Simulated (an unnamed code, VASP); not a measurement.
# Cross-check of Ti6O between VASP and the unnamed code

One calculation is typed for both programs; each brings its own data sets and cutoff. How far apart do they land?

Program: the unnamed code. Level of theory: plane waves, with VASP 6.6.1 beside it; single point at PBEsol. Results are calculated unless marked as measured.

### Step 1. The starting structure

The cell holds 42 atoms: 36 Ti and 6 O. Cell: a = 6.883 Å, b = 6.883 Å, c = 15.115 Å, α = 68.5°, β = 68.5°, γ = 78.7°. It derives from Ti6O.

### Step 2. VASP: single point, PBEsol

With cell and atoms fixed, the geometry can't cause a difference; cores, projectors, grids and the points listed under the comparison can.

Lines of VASP's logs that name or quote its potential files are left out.

Input file INCAR:

```
SYSTEM = Ti6O
PREC = Normal
ENCUT = 400
EDIFF = 1E-05
NELM = 120
ISMEAR = 1
SIGMA = 0.2
LREAL = Auto
ALGO = Fast
GGA = PS
LASPH = .TRUE.
LORBIT = 11
LWAVE = .FALSE.
LCHARG = .FALSE.
KPAR = 4
NCORE = 2
```

Input file POSCAR:

```
Ti6O
1.0
   -2.5191074978      4.3632221759      4.6901331782
    5.0382149956      0.0000000000      4.6901331782
    7.5573224934     13.0896665277      0.0000000000
Ti O
36 6
Direct
    0.3698379253      0.3698379252      0.9873385916
    0.3698379252      0.3698379252      0.3206719250
    0.8698379252      0.8698379252      0.1540052583
    0.3698379252      0.3698379252      0.6540052583
    0.8698379252      0.8698379252      0.4873385916
    0.8698379253      0.8698379252      0.8206719250
    0.0357647754      0.7039110752      0.9880784082
    0.0357647754      0.7039110752      0.3214117415
    0.5357647753      0.2039110752      0.1547450749
    0.0357647754      0.7039110751      0.6547450749
    0.5357647753      0.2039110752      0.4880784082
    0.5357647754      0.2039110751      0.8214117416
    0.7039110751      0.0357647754      0.9880784082
    0.7039110752      0.0357647754      0.3214117415
    0.2039110752      0.5357647754      0.1547450749
    0.7039110752      0.0357647753      0.6547450749
    0.2039110752      0.5357647754      0.4880784082
    0.2039110752      0.5357647753      0.8214117415
    0.1301620747      0.1301620748      0.1793280750
    0.1301620748      0.1301620747      0.5126614084
    0.6301620747      0.6301620748      0.3459947417
    0.1301620748      0.1301620747      0.8459947417
    0.6301620748      0.6301620748      0.6793280750
    0.6301620747      0.6301620748      0.0126614083
    0.2960889249      0.9642352246      0.0119215918
    0.2960889249      0.9642352246      0.3452549251
    0.7960889248      0.4642352246      0.1785882584
    0.2960889249      0.9642352246      0.6785882584
    0.7960889248      0.4642352247      0.5119215918
    0.7960889249      0.4642352246      0.8452549251
    0.9642352246      0.2960889249      0.0119215918
    0.9642352247      0.2960889248      0.3452549251
    0.4642352246      0.7960889248      0.1785882584
    0.9642352247      0.2960889249      0.6785882584
    0.4642352246      0.7960889248      0.5119215918
    0.4642352246      0.7960889248      0.8452549251
    0.0000000000      0.0000000000      0.0000000000
    0.0000000000      0.0000000000      0.3333333333
    0.5000000000      0.5000000000      0.1666666667
    0.0000000000      0.0000000000      0.6666666667
    0.5000000000      0.5000000000      0.5000000000
    0.5000000000      0.5000000000      0.8333333333
```

Input file KPOINTS:

```
Automatic mesh
0
Gamma
4 4 2
0 0 0
```

PAW data sets: Ti and O (PBE family, release 64).

Run with:

```bash
$ mpirun -np 8 vasp_std
```

Numbers of over 12 decimals in the logs are rounded to 6 here.

The log of the run:

```text
[banner, memory and clock lines left out]
running    8 mpi-ranks, on    1 nodes
[...]
|                                                                             |
|               ----> ADVICE to this user running VASP <----                  |
|                                                                             |
|     You enforced a specific xc type in the INCAR file but a different       |
|     [... a line on the potential file left out ...]
|     I HOPE YOU KNOW WHAT YOU ARE DOING!                                     |
|                                                                             |

 LDA part: xc-table for (Slater+PW92), standard interpolation
 POSCAR, INCAR and KPOINTS ok, starting setup
[...]
entering main loop
       N       E                     dE             d eps       ncg     rms          rms(c)
DAV:   1     0.113870333589E+04    0.11387E+04   -0.50510E+04  3136   0.118E+03
DAV:   2    -0.383415301935E+02   -0.11770E+04   -0.11444E+04  3184   0.300E+02
DAV:   3    -0.386188329072E+03   -0.34785E+03   -0.33888E+03  5472   0.144E+02
DAV:   4    -0.418748555465E+03   -0.32560E+02   -0.32280E+02  4608   0.487E+01
[...]
RMM:  23    -0.365230458355E+03    0.67260E-04   -0.23590E-04  4543   0.364E-02    0.332E-02
RMM:  24    -0.365230444057E+03    0.14298E-04   -0.13521E-04  4070   0.269E-02    0.772E-03
RMM:  25    -0.365230443930E+03    0.12718E-06   -0.14450E-05  2537   0.113E-02
   1 F= -.36523044E+03 E0= -.36525987E+03  d E =0.882724E-01
```

Parts of OUTCAR (step 2):

```text
  Total       -3.5209229     -3.4206982     -4.0812683      0.0867971     -0.0264378     -0.0152639
  in kB       -9.1189880     -8.8594119    -10.5702506      0.2247995     -0.0684725     -0.0395326
  external PRESSURE =      -9.5162168 kB  Pullay stress =       0.0000000 kB

 POSITION                                       TOTAL-FORCE (eV/Angst)
 -----------------------------------------------------------------------------------
      8.39330     14.53762      3.46918         0.033973      0.058842     -0.094000
      3.35508      5.81117      3.46918         0.033973      0.058842     -0.094000
      3.35508      5.81117      8.15931         0.033973      0.058842     -0.094000
      5.87419     10.17440      3.46918         0.033973      0.058842     -0.094000
      5.87419     10.17440      8.15931         0.033973      0.058842     -0.094000
      8.39330     14.53762      8.15931         0.033973      0.058842     -0.094000
     10.92359     13.08967      3.46918        -0.075240      0.003727     -0.086136
      5.88537      4.36322      3.46918        -0.075240      0.003727     -0.086136
      0.84716      4.36322      3.46918        -0.075240      0.003727     -0.086136
      8.40448      8.72644      3.46918        -0.075240      0.003727     -0.086136
      3.36626      8.72644      3.46918        -0.075240      0.003727     -0.086136
      5.88537     13.08967      3.46918        -0.075240      0.003727     -0.086136
      5.87419     16.00494      3.46918         0.040848     -0.063296     -0.086136
      0.83598      7.27849      3.46918         0.040848     -0.063296     -0.086136
[...]
-----------------------------------------------------------------------------------
    total drift:                               -0.000000      0.000000      0.000000

  FREE ENERGIE OF THE ION-ELECTRON SYSTEM (eV)
  ---------------------------------------------------
  free  energy   TOTEN  =      -365.2304439296 eV

  energy  without entropy=     -365.3187163561  energy(sigma->0) =     -365.25986807

[... 2 further parts left out ...]
[key lines of the parts left out:]
E-fermi :   3.5333
```

This run has no spin polarisation, although Ti can carry a moment. The k-mesh is coarse for a metal. The data set Ti keeps the semicore shell frozen, which is cheaper and a little less accurate.

### Step 3. The unnamed code: single point, PBEsol

The unnamed code runs on its default PAW (the set named soft_2) files.

The same cell, functional, mesh and smearing now go to the unnamed code, which takes its cutoff from its data sets.

Input file input.yaml:

```yaml
crystal:
  lattice:
    - [-2.5191074978, 4.3632221759, 4.6901331782]
    - [5.0382149956, 0.0, 4.6901331782]
    - [7.5573224934, 13.0896665277, 0.0]
  atoms:
    - { symbol: Ti, position: [0.3698379253, 0.3698379252, 0.9873385916] }
    - { symbol: Ti, position: [0.3698379252, 0.3698379252, 0.320671925] }
    - { symbol: Ti, position: [0.8698379252, 0.8698379252, 0.1540052583] }
    - { symbol: Ti, position: [0.3698379252, 0.3698379252, 0.6540052583] }
    - { symbol: Ti, position: [0.8698379252, 0.8698379252, 0.4873385916] }
    - { symbol: Ti, position: [0.8698379253, 0.8698379252, 0.820671925] }
    - { symbol: Ti, position: [0.0357647754, 0.7039110752, 0.9880784082] }
    - { symbol: Ti, position: [0.0357647754, 0.7039110752, 0.3214117415] }
    - { symbol: Ti, position: [0.5357647753, 0.2039110752, 0.1547450749] }
    - { symbol: Ti, position: [0.0357647754, 0.7039110751, 0.6547450749] }
    - { symbol: Ti, position: [0.5357647753, 0.2039110752, 0.4880784082] }
    - { symbol: Ti, position: [0.5357647754, 0.2039110751, 0.8214117416] }
    - { symbol: Ti, position: [0.7039110751, 0.0357647754, 0.9880784082] }
    - { symbol: Ti, position: [0.7039110752, 0.0357647754, 0.3214117415] }
    - { symbol: Ti, position: [0.2039110752, 0.5357647754, 0.1547450749] }
    - { symbol: Ti, position: [0.7039110752, 0.0357647753, 0.6547450749] }
    - { symbol: Ti, position: [0.2039110752, 0.5357647754, 0.4880784082] }
    - { symbol: Ti, position: [0.2039110752, 0.5357647753, 0.8214117415] }
    - { symbol: Ti, position: [0.1301620747, 0.1301620748, 0.179328075] }
    - { symbol: Ti, position: [0.1301620748, 0.1301620747, 0.5126614084] }
    - { symbol: Ti, position: [0.6301620747, 0.6301620748, 0.3459947417] }
    - { symbol: Ti, position: [0.1301620748, 0.1301620747, 0.8459947417] }
    - { symbol: Ti, position: [0.6301620748, 0.6301620748, 0.679328075] }
    - { symbol: Ti, position: [0.6301620747, 0.6301620748, 0.0126614083] }
    - { symbol: Ti, position: [0.2960889249, 0.9642352246, 0.0119215918] }
    - { symbol: Ti, position: [0.2960889249, 0.9642352246, 0.3452549251] }
    - { symbol: Ti, position: [0.7960889248, 0.4642352246, 0.1785882584] }
    - { symbol: Ti, position: [0.2960889249, 0.9642352246, 0.6785882584] }
    - { symbol: Ti, position: [0.7960889248, 0.4642352247, 0.5119215918] }
    - { symbol: Ti, position: [0.7960889249, 0.4642352246, 0.8452549251] }
    - { symbol: Ti, position: [0.9642352246, 0.2960889249, 0.0119215918] }
    - { symbol: Ti, position: [0.9642352247, 0.2960889248, 0.3452549251] }
    - { symbol: Ti, position: [0.4642352246, 0.7960889248, 0.1785882584] }
    - { symbol: Ti, position: [0.9642352247, 0.2960889249, 0.6785882584] }
    - { symbol: Ti, position: [0.4642352246, 0.7960889248, 0.5119215918] }
    - { symbol: Ti, position: [0.4642352246, 0.7960889248, 0.8452549251] }
    - { symbol: O, position: [0.0, 0.0, 0.0] }
    - { symbol: O, position: [0.0, 0.0, 0.3333333333] }
    - { symbol: O, position: [0.5, 0.5, 0.1666666667] }
    - { symbol: O, position: [0.0, 0.0, 0.6666666667] }
    - { symbol: O, position: [0.5, 0.5, 0.5] }
    - { symbol: O, position: [0.5, 0.5, 0.8333333333] }
hamiltonian:
  xc: pbesol
  pseudopotentials: { kind: paw }
kpoints:
  mp_grid: { grid: [4, 4, 2] }
scf:
  occupations: { method: methfessel_paxton, width: 0.2 }
  n_extra_bands: 14
output:
  forces: true
  stress: true
  eigenvalues: true
```

Run with:

```bash
$ dft run input.yaml --threads 8 --pin off --max-ram 18432MiB --backend cpu --events-out ev --progress --plain --runs-dir out
```

The log of the run:

```text
scf.n_extra_bands = 14 over 234 filled bands (N_el = 468.0): the run solves 248 bands
Engine: dft, aarch64-unknown-linux-gnu
Pseudopotentials: kind: paw
Pseudopotential: Ti, paw, valence charge 12, recommended cutoff 420 eV (normal), Ti.paw
Pseudopotential: O, paw, valence charge 6, recommended cutoff 420 eV (normal), O.paw
Functional definition: PBEsol
  exchange = pbesol_x
  correlation = pbesol_c
Crystal: 42 atoms, lattice volume = 618.615 Å³
Basis set: ecut = 420 eV, 12165 PW (Γ), exchange–correlation on 96×96×216 points (8 copies of the dense FFT grid, shifted against one another)
Bands: 248, of which v1, the nominal top of the filled ones, is band 234 counted from 1 (233 counted from 0)
Symmetry: 24 space group operations
Space group: P-31m (ITA 162), of the structure as read, at distance tolerance 8.5e-5 Å
k-points: 14 of 32
Non-local potential: Ti, projectors of the file, l = 0: 3, l = 1: 2, l = 2: 3, l = 3: 1
Non-local potential: O, projectors of the file, l = 0: 2, l = 1: 2, l = 2: 1
PAW form: soft (Blöchl's): semilocal exchange-correlation on the pseudo side does not see the compensation charge
PAW frozen core: Ti, regenerated for the run's functional, and the local potential with it (the file was generated under x = pbe(κ = 0.804, μ = 0.219515), c = pbe(β = 0.066725))
PAW frozen core: O, regenerated for the run's functional, and the local potential with it (the file was generated under x = pbe(κ = 0.804, μ = 0.219515), c = pbe(β = 0.066725))
PAW one-centre angular grid: Ti, 590 points (default); XC on 64 Gauss nodes
PAW one-centre angular grid: O, 110 points (default); XC on 64 Gauss nodes
Initial density: superposition of atomic densities (neutral atoms: chi_scale 0, normalization atom), corrected by the library's trained network
Initial wavefunctions: pseudopotential atomic-orbital guess
Functional: x = pbesol(κ = 0.804, μ = 0.123457), c = pbesol(β = 0.046)
SCF iter   1: F=—  HF=-92446.253307 eV  |F-HF|=—  |Δ(HF+E_count)|=         —  Δρ=9.91e-3  dr2=4.68e-1  ethr=1.77e-3  ⟨swp⟩=6.4  Hψ=14822  notcnv=0
preconditioner: auto → Kerker (q_TF=auto, 2.604 Å⁻¹)  [metal: Δε(μ)=0.014 eV  Ē_g=3.091 eV  σ=0.200 eV  W_gap=0.06  n_scr=182 (ndim 8)  ℏωp=19.4 eV  f_vac=0.000  D(μ)=24.14/eV (n_scr^D=182)]
SCF iter   2: F=—  HF=-92446.127590 eV  |F-HF|=—  |Δ(HF+E_count)|=   1.26e-1  S|Δr|=    0.00e0  Δρ=3.81e-3  dr2=8.70e-2  ethr=9.99e-5  ⟨swp⟩=2.0  Hψ=5637  notcnv=0
SCF iter   3: F=—  HF=-92446.106839 eV  |F-HF|=—  |Δ(HF+E_count)|=   2.08e-2  S|Δr|=    0.00e0  Δρ=1.21e-3  dr2=1.26e-2  ethr=1.86e-5  ⟨swp⟩=2.0  Hψ=4359  notcnv=0
SCF iter   4: F=—  HF=-92446.104335 eV  |F-HF|=—  |Δ(HF+E_count)|=   2.50e-3  S|Δr|=    0.00e0  Δρ=4.76e-4  dr2=2.28e-3  ethr=2.70e-6  ⟨swp⟩=2.0  Hψ=4807  notcnv=0
SCF iter   5: F=—  HF=-92446.103777 eV  |F-HF|=—  |Δ(HF+E_count)|=   5.58e-4  S|Δr|=    0.00e0  Δρ=1.38e-4  dr2=1.66e-4  ethr=4.88e-7  ⟨swp⟩=2.0  Hψ=4770  notcnv=0
SCF iter   6: F=—  HF=-92446.103635 eV  |F-HF|=—  |Δ(HF+E_count)|=   1.43e-4  S|Δr|=    0.00e0  Δρ=3.51e-5  dr2=1.01e-5  ethr=3.54e-8  ⟨swp⟩=2.0  Hψ=4748  notcnv=0
SCF iter   7: F=—  HF=-92446.103477 eV  |F-HF|=—  |Δ(HF+E_count)|=   1.58e-4  S|Δr|=    0.00e0  Δρ=2.14e-5  dr2=4.94e-6  ethr=2.16e-9  ⟨swp⟩=2.0  Hψ=4801  notcnv=0
SCF iter   8: F=—  HF=-92446.103477 eV  |F-HF|=—  |Δ(HF+E_count)|=   4.44e-7  S|Δr|=    0.00e0  Δρ=6.26e-6  dr2=3.72e-7  ethr=1.06e-9  ⟨swp⟩=2.0  Hψ=4448  notcnv=0
SCF iter   9: F=-92446.103477 eV  HF=-92446.103477 eV  |F-HF|=7.26e-9  |Δ(HF+E_count)|=   3.51e-8  S|Δr|=    0.00e0  Δρ=1.40e-6  dr2=1.26e-8  ethr=2.14e-11  ⟨swp⟩=4.2  Hψ=10243  notcnv=0
SCF 1 converged in 9 iterations: F = -92446.103477 eV  dr2 = 1.26e-8
  greatest PAW one-centre occupation: 0.999 electrons in one spin orbital (limit 2), on the Ti atom at site 23 (counted from 0), in its partial waves of l = 0
SCF converged after 9 iterations
Stability not checked: this state was not tested for a lower state beside it, because cold or Methfessel-Paxton smearing, or corrected tetrahedra, fill the levels in a way that the test cannot read (fill_not_monotonic; see scf.lower_state_search)
Free energy (F): -92446.103477 eV
Harris-Foulkes:  -92446.103477 eV  (|F-HF|=7.26e-9)
Internal energy: -92446.191362 eV  (E = F + TS)
E sigma→0 (E₀):  -92446.125448 eV
Entropy (-TS):   0.087886 eV (2.093 meV/atom)
Fermi energy:    14.176878 eV
Step filling:    the computed levels leave a gap of 0.0000 eV = 0.0 smearing widths at the electron count; against every level under it full and every level over it empty, smearing changes F+E_penalty+E_count by +16.638 meV and its σ→0 estimate by -5.333 meV
--- Per-component energies (eV) ---
  E_band       = -5213.126125
  E_kinetic    = 10896.716940
  E_local      = -30237.239352  (includes V_loc(G=0)·N_el)
  E_nonlocal   = 613.546549
  E_hartree    = 12412.018751
  E_xc         = -3938.775732
  E_vxc        = -4963.028257  (∫ρ·V_xc dr)
  E_paw        = -37721.761274  (= ΣΔE_a)
  E_vpaw       = -6347.166795  (= ΣTr[D̂ρ^β])
  E_aug_tail   = 0.018225  (compensation charges beyond the density's cutoff)
  E_ewald      = -44475.945031
  E_core_change = 5.229563  (= ΣΔE_core)
  E_smearing   = 0.087886  (= −TS)
  E_closure    = 0.000000  (closes the sum)
  Σ components = -92446.103477   (vs F -92446.103477, Δ=0.00e0)
--- Forces (eV/Å), atoms counted from 1 ---
  atom   1  Ti    -0.02513933    -0.04354260     0.03948942
  atom   2  Ti    -0.02513933    -0.04354260     0.03948942
  atom   3  Ti    -0.02513933    -0.04354260     0.03948942
  atom   4  Ti    -0.02513933    -0.04354260     0.03948942
  atom   5  Ti    -0.02513933    -0.04354260     0.03948942
  atom   6  Ti    -0.02513933    -0.04354260     0.03948942
  atom   7  Ti     0.04045152     0.00238753     0.04463289
  atom   8  Ti     0.04045152     0.00238753     0.04463289
  atom   9  Ti     0.04045152     0.00238753     0.04463289
  atom  10  Ti     0.04045152     0.00238753     0.04463289
  atom  11  Ti     0.04045152     0.00238753     0.04463289
  atom  12  Ti     0.04045152     0.00238753     0.04463289
  atom  13  Ti    -0.01815810     0.03622581     0.04463289
  atom  14  Ti    -0.01815810     0.03622581     0.04463289
  atom  15  Ti    -0.01815810     0.03622581     0.04463289
  atom  16  Ti    -0.01815810     0.03622581     0.04463289
  atom  17  Ti    -0.01815810     0.03622581     0.04463289
  atom  18  Ti    -0.01815810     0.03622581     0.04463289
  atom  19  Ti     0.02513933     0.04354260    -0.03948942
  atom  20  Ti     0.02513933     0.04354260    -0.03948942
  atom  21  Ti     0.02513933     0.04354260    -0.03948942
  atom  22  Ti     0.02513933     0.04354260    -0.03948942
  atom  23  Ti     0.02513933     0.04354260    -0.03948942
  atom  24  Ti     0.02513933     0.04354260    -0.03948942
[...]
atom  35  Ti    -0.04045152    -0.00238753    -0.04463289
  atom  36  Ti    -0.04045152    -0.00238753    -0.04463289
  atom  37  O      0.00000000     0.00000000     0.00000000
  atom  38  O      0.00000000     0.00000000     0.00000000
  atom  39  O     -0.00000000    -0.00000000     0.00000000
  atom  40  O      0.00000000    -0.00000000    -0.00000000
  atom  41  O     -0.00000000     0.00000000    -0.00000000
  atom  42  O      0.00000000     0.00000000     0.00000000
  max |Σ_I F_I| component: 1.53e-16 eV/Å
--- Stress (GPa, compression-positive) ---
        0.754301       0.005219       0.001229
        0.005219       0.760327       0.002129
        0.001229       0.002129       0.504063
  P = ⅓ Tr σ = 0.6729 GPa (6.729 kbar)
--- Band table (eV; the first three rows and the last of 14) ---
  k-point 0: bands = [... 230 lower, 13.9442, 14.1506, 14.1806, 14.1806, 14.1889, 14.1889, 14.3493, 14.3499, ... 10 higher]
  k-point 1: bands = [... 230 lower, 13.9902, 13.9902, 14.0411, 14.0411, 14.3920, 14.3920, 14.4018, 14.4018, ... 10 higher]
  k-point 2: bands = [... 230 lower, 13.9865, 13.9947, 14.0879, 14.1793, 14.2712, 14.3456, 14.3818, 14.4341, ... 10 higher]
  k-point 13: bands = [... 230 lower, 13.9017, 13.9017, 13.9628, 13.9628, 13.9861, 13.9861, 14.3739, 14.3739, ... 10 higher]
```

It took 63 s on 8 threads of Arm Neoverse N1, shared host; peak memory 7.2 GiB; 8.1 min of CPU time.

The column dr2 measures how far the density is from self-consistency, as an energy; F and HF (Harris–Foulkes) agree once it is small.

The run ends at a pressure of 0.67 GPa, with forces up to 0.064 eV/Å.

### Step 4. Comparison

Known differences besides the PAW data sets themselves: the data sets hold 468 valence electrons in the unnamed code (default PAW (the set named soft_2) files) and 180 in VASP; the cutoff is 420 eV in the unnamed code and 400 eV in VASP (PREC = Normal, projectors in real space); the unnamed code makes its cores anew for this functional, VASP keeps those of its PBE data sets. Total energies have different zeros and are not compared.

Both answers:

| quantity | unnamed code | VASP | difference |
| --- | --- | --- | --- |
| pressure (GPa) | 0.67 | -0.95 | +1.62 |

Forces on 10 of the 42 atoms, picked by the larger force of the two programs (eV/Å; atoms numbered as in POSCAR):

| atom | unnamed code x, y, z | VASP x, y, z |
| --- | --- | --- |
| Ti1 | -0.025, -0.044, 0.039 | 0.034, 0.059, -0.094 |
| Ti2 | -0.025, -0.044, 0.039 | 0.034, 0.059, -0.094 |
| Ti3 | -0.025, -0.044, 0.039 | 0.034, 0.059, -0.094 |
| Ti4 | -0.025, -0.044, 0.039 | 0.034, 0.059, -0.094 |
| Ti19 | 0.025, 0.044, -0.039 | -0.034, -0.059, 0.094 |
| Ti20 | 0.025, 0.044, -0.039 | -0.034, -0.059, 0.094 |
| Ti21 | 0.025, 0.044, -0.039 | -0.034, -0.059, 0.094 |
| Ti22 | 0.025, 0.044, -0.039 | -0.034, -0.059, 0.094 |
| Ti23 | 0.025, 0.044, -0.039 | -0.034, -0.059, 0.094 |
| Ti24 | 0.025, 0.044, -0.039 | -0.034, -0.059, 0.094 |

The forces differ by 94 meV/Å r.m.s., which is 153.0 % of the r.m.s. force of 0.06 eV/Å (both taken over all components). The unnamed code's pressure holds a Pulay correction of 0.13 GPa; VASP's holds none.

### Step 5. What moves the difference

The difference is large enough to ask for its cause, so further runs change the set-up of one program at a time, as the table lists.

| run | r.m.s. force difference (meV/Å) |
| --- | --- |
| as above | 94 |
| cores kept as stored, as VASP does, whose cores stay as stored | 92 |
| unnamed code's larger PAW set (cutoff 910 eV) | 93 |

Wall times of the further runs, in the table's order: the unnamed code 64 s and the unnamed code 4 min, on 8 threads of Arm Neoverse N1, shared host.

### Step 6. Outcome

```yaml
r_m_s_force_difference_single_point_pbesol: 94 meV/Å
difference_in_pressure_single_point_pbesol: 1.6 GPa
```

What this shows: The r.m.s. force difference is 94 meV/Å (single point, PBEsol), beyond the 12 meV/Å picked in this series as the mark of a large difference. Also far apart in the single point, PBEsol pair: the difference in pressure, 1.6 GPa. For single point, PBEsol: no further run halves the r.m.s. force difference; only the unnamed code's side was varied. 1 further run on this material is not shown. Differences of this kind measure data sets and numerical settings, not the functional's error against experiment.

[Lines on the potential files, build, host, timing and source positions are cut from VASP's logs without a mark.]

[Logs are printed without paths, hosts, clocks, repeated set-up lines and the standing remarks that a program may print on its own settings, such as how far it seeks lower states.]

[Hosts, paths, dates, database ids (printed as entryN), source tags and the programs' standing remarks are cut or masked in the printed files.]
